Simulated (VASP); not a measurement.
# CdTe (F-43m) in VASP: single point with PBE

Aim: the single point of CdTe with PBE.

Program: VASP 6.6.1. These are calculated values, not measurements. Logs are shortened: lines on timing, memory, paths and dates and some standing lists are left out, and cuts for length are marked.

### 1 The cell of the first run

Symmetry: F-43m, No. 216, cubic system. The conventional cell has a = 6.620 Å, b = 6.620 Å, c = 6.620 Å, α = 90.00°, β = 90.00°, γ = 90.00°. Within 3.8 Å of Cd (site symmetry -43m) lie 4 Te at 2.87 Å. Within 3.8 Å of Te (site symmetry -43m) lie 4 Cd at 2.87 Å.

### 2 Single point, PBE

INCAR

```
PREC = Accurate ; ENCUT = 520
EDIFF = 1E-6 ; ISMEAR = 0
SIGMA = 0.01 ; LREAL = F
LASPH = T ; NELM = 100
ALGO = Normal ; ISIF = 2
LWAVE = F ; LCHARG = F
GGA = PE ; NBANDS = 16
LUSENCCL = F
```

KPOINTS

```
Automatic mesh
0
Gamma
  4 4 4
```

POSCAR

```
CdTe
1.0
    0.0000000000      3.3098036022      3.3098036022
    3.3098036022      0.0000000000      3.3098036022
    3.3098036022      3.3098036022      0.0000000000
Cd Te
1 1
Direct
    0.0000000000      0.0000000000      0.0000000000
    0.2500000000      0.2500000000      0.2500000000
```

Potentials or basis: VASP PAW PBE potentials, release 64 (Cd, Te).

The run is started by

```sh
> cat potpaw_PBE.64/Cd/POTCAR potpaw_PBE.64/Te/POTCAR > POTCAR
> mpirun -np 1 vasp_std > vasp.out
```

OUTCAR:

```text
PREC = Accurate
   ENCUT = 520
   EDIFF = 1E-6
   ISMEAR = 0
   LREAL = F
   LASPH = T
   NELM = 100
   ISIF = 2
   GGA = PE

 ion  position               nearest neighbor table
   1  0.000  0.000  0.000-   2 2.87   2 2.87   2 2.87   2 2.87
   2  0.250  0.250  0.250-   1 2.87   1 2.87   1 2.87   1 2.87

  LATTYP: Found a face centered cubic cell.
 ALAT       =     6.6196072044

  Lattice vectors:

 A1 = (   0.0000000000,   3.3098036022,   3.3098036022)
 A2 = (   3.3098036022,   0.0000000000,   3.3098036022)
 A3 = (   3.3098036022,   3.3098036022,   0.0000000000)

Analysis of symmetry for initial positions (statically):
=====================================================================
 Subroutine PRICEL returns:
 Original cell was already a primitive cell.

 Routine SETGRP: Setting up the symmetry group for a
 face centered cubic supercell.

 Subroutine GETGRP returns: Found 24 space group operations
 (whereof 24 operations were pure point group operations)
 out of a pool of 48 trial point group operations.

The static configuration has the point symmetry T_d .

Analysis of symmetry for dynamics (positions and initial velocities):
=====================================================================
 Subroutine PRICEL returns:
 Original cell was already a primitive cell.

 Routine SETGRP: Setting up the symmetry group for a
 face centered cubic supercell.

 Subroutine GETGRP returns: Found 24 space group operations
 (whereof 24 operations were pure point group operations)
 out of a pool of 48 trial point group operations.

The dynamic configuration has the point symmetry T_d .

 Subroutine INISYM returns: Found 24 space group operations
 (whereof 24 operations are pure point group operations),
 and found     1 'primitive' translations

----------------------------------------------------------------------------------------

                                     Primitive cell

  volume of cell :      72.5165

  direct lattice vectors                    reciprocal lattice vectors
     0.000000000  3.309803602  3.309803602    -0.151066365  0.151066365  0.151066365
     3.309803602  0.000000000  3.309803602     0.151066365 -0.151066365  0.151066365
     3.309803602  3.309803602  0.000000000     0.151066365  0.151066365 -0.151066365

  length of vectors
     4.680769143  4.680769143  4.680769143     0.261654620  0.261654620  0.261654620

  position of ions in fractional coordinates (direct lattice)
     0.000000000  0.000000000  0.000000000
[... 61 lines left out ...]
   EDIFF  = 0.1E-05   stopping-criterion for ELM
   LREAL  =      F    real-space projection
   EDIFFG = 0.1E-04   stopping-criterion for IOM
   NSW    =      0    number of steps for IOM
   IBRION =     -1    ionic relax: 0-MD 1-quasi-New 2-CG
   NFREE  =      0    steps in history (QN), initial steepest desc. (CG)
   ISIF   =      2    stress and relaxation
   ISYM   =      2    0-nonsym 1-usesym 2-fastsym
   POTIM  = 0.5000    time-step for ionic-motion
   TEBEG  =    0.0;   TEEND  =   0.0 temperature during run
   PSTRESS=    0.0 pullay stress
   NELECT =      18.0000    total number of electrons
   NUPDOWN=      -1.0000    fix difference up-down
   EMIN   =  10.00;   EMAX   =-10.00  energy-range for DOS
   EFERMI =   0.00;   METHOD = LEGACY
   ISMEAR =     0;   SIGMA  =   0.01  broadening in eV -4-tet -1-fermi 0-gaus
   EFERMI_NEDOS =   21; number of points for ismear=-14 and -15
   IALGO  =     38    algorithm
   IMIX   =      4    mixing-type and parameters
     AMIX     =   0.40;   BMIX     =  1.00
     AMIX_MAG =   1.60;   BMIX_MAG =  1.00
  volume/ion in A,a.u.               =      36.26       244.68
  Fermi-wavevector in a.u.,A,eV,Ry     =   1.028853  1.944251 14.402298  1.058539
  Thomas-Fermi vector in A             =   2.162871
   LORBIT       =      0    0 simple, 1 ext, 2 COOP (PROOUT), +10 PAW based schemes
   GGA     = PE    functional components
   LHFCALC =     F    Hartree Fock is set to
   AEXX    =    0.0000 exact exchange contribution
   IVDW    =     0    specifies the selected vdW correction
   LEPSILON=     F    determine dielectric tensor
   LRPA    =     F    only Hartree local field effects (RPA)
 non-spin polarized calculation
 Gauss-broadening in eV      SIGMA  =   0.01
  energy-cutoff  :      520.00
  volume of cell :       72.52
 maximum number of plane-waves:      1964
 NGX is ok and might be reduce to    36
   NGX = 17   NGY = 17   NGZ = 17

 number of electron      18.0000006 magnetization

 Free energy of the ion-electron system (eV)
  ---------------------------------------------------
  ext. energy  EPLUGINS =         0.00000000
  ---------------------------------------------------
  free energy    TOTEN  =        -4.75540972 eV

  energy without entropy =       -4.75540972  energy(sigma->0) =       -4.75540972

 E-fermi :   1.9246     XC(G=0):  -8.2928

 val. band max:        1.8183391522   @ k =   0.0000   0.0000   0.0000
 cond. band min:       2.3849108719   @ k =   0.0000   0.0000   0.0000
 fundamental gap:      0.5665717197
 Fermi energy:         1.9246187467

 k-point     1 :       0.0000    0.0000    0.0000
  band No.  band energies     occupation
      1      -9.0069      2.00000
      2      -6.3023      2.00000
      3      -6.3023      2.00000
      4      -6.3023      2.00000
      5      -6.0881      2.00000
      6      -6.0881      2.00000
[... 129 lines left out ...]
      3      -6.1946      2.00000
      4      -6.1116      2.00000
      5      -6.0862      2.00000
      6      -5.5954      2.00000
[... 8 lines left out ...]
     15      12.6387      0.00000
     16      12.8903      0.00000

------------------------ aborting loop because EDIFF is reached ----------------------------------------

  FORCE on cell =-STRESS in cart. coord.  units (eV):
  Direction    XX          YY          ZZ          XY          YZ          ZX
  --------------------------------------------------------------------------------------
  -------------------------------------------------------------------------------------
  Total        0.1231324      0.1231324      0.1231324      0.0000000     -0.0000000      0.0000000
  in kB        2.7204836      2.7204836      2.7204836      0.0000000     -0.0000000      0.0000000
  external PRESSURE =       2.7204836 kB  Pullay stress =       0.0000000 kB

 VOLUME and BASIS-vectors are now :
 -----------------------------------------------------------------------------
  energy-cutoff  :      520.00
  volume of cell :       72.52
      direct lattice vectors                 reciprocal lattice vectors
     0.000000000  3.309803602  3.309803602    -0.151066365  0.151066365  0.151066365
     3.309803602  0.000000000  3.309803602     0.151066365 -0.151066365  0.151066365
     3.309803602  3.309803602  0.000000000     0.151066365  0.151066365 -0.151066365

 POSITION                                       TOTAL-FORCE (eV/Angst)
 -----------------------------------------------------------------------------------
      0.00000      0.00000      0.00000        -0.000000     -0.000000     -0.000000
      1.65490      1.65490      1.65490         0.000000      0.000000      0.000000
 -----------------------------------------------------------------------------------
    total drift:                               -0.000000     -0.000000     -0.000001

  FREE ENERGIE OF THE ION-ELECTRON SYSTEM (eV)
  ---------------------------------------------------
  free  energy   TOTEN  =        -4.7554097172 eV

  energy  without entropy=       -4.7554097172  energy(sigma->0) =       -4.75540972
```

stdout:

```text
[vt-gpu-o5-0:06912] opal_ifinit: socket() failed with errno=97
 Offloading initialized ...    1 GPUs detected
 POSCAR found type information on POSCAR CdTe
 POSCAR found :  2 types and       2 ions
 scaLAPACK will be used selectively (only on CPU)
 LDA part: xc-table for (Slater+PW92), standard interpolation
 POSCAR, INCAR and KPOINTS ok, starting setup
 FFT: planning ... GRIDC
 FFT: planning ... GRID_SOFT
 FFT: planning ... GRID
 WAVECAR not read
 entering main loop
```

It took 6.1 s on 1 × NVIDIA H100 80GB with 1 thread of Intel Xeon Platinum 8481C at 2.70GHz (Sapphire Rapids), shared host; peak memory 1.2 GiB.

Results:

```yaml
Free_energy: -4.7554 eV
Pressure: 0.3 GPa
Band_gap_on_the_k_mesh: 0.57 eV
```

Caveat: spin-orbit coupling is left out, which moves the levels of the heavy elements.
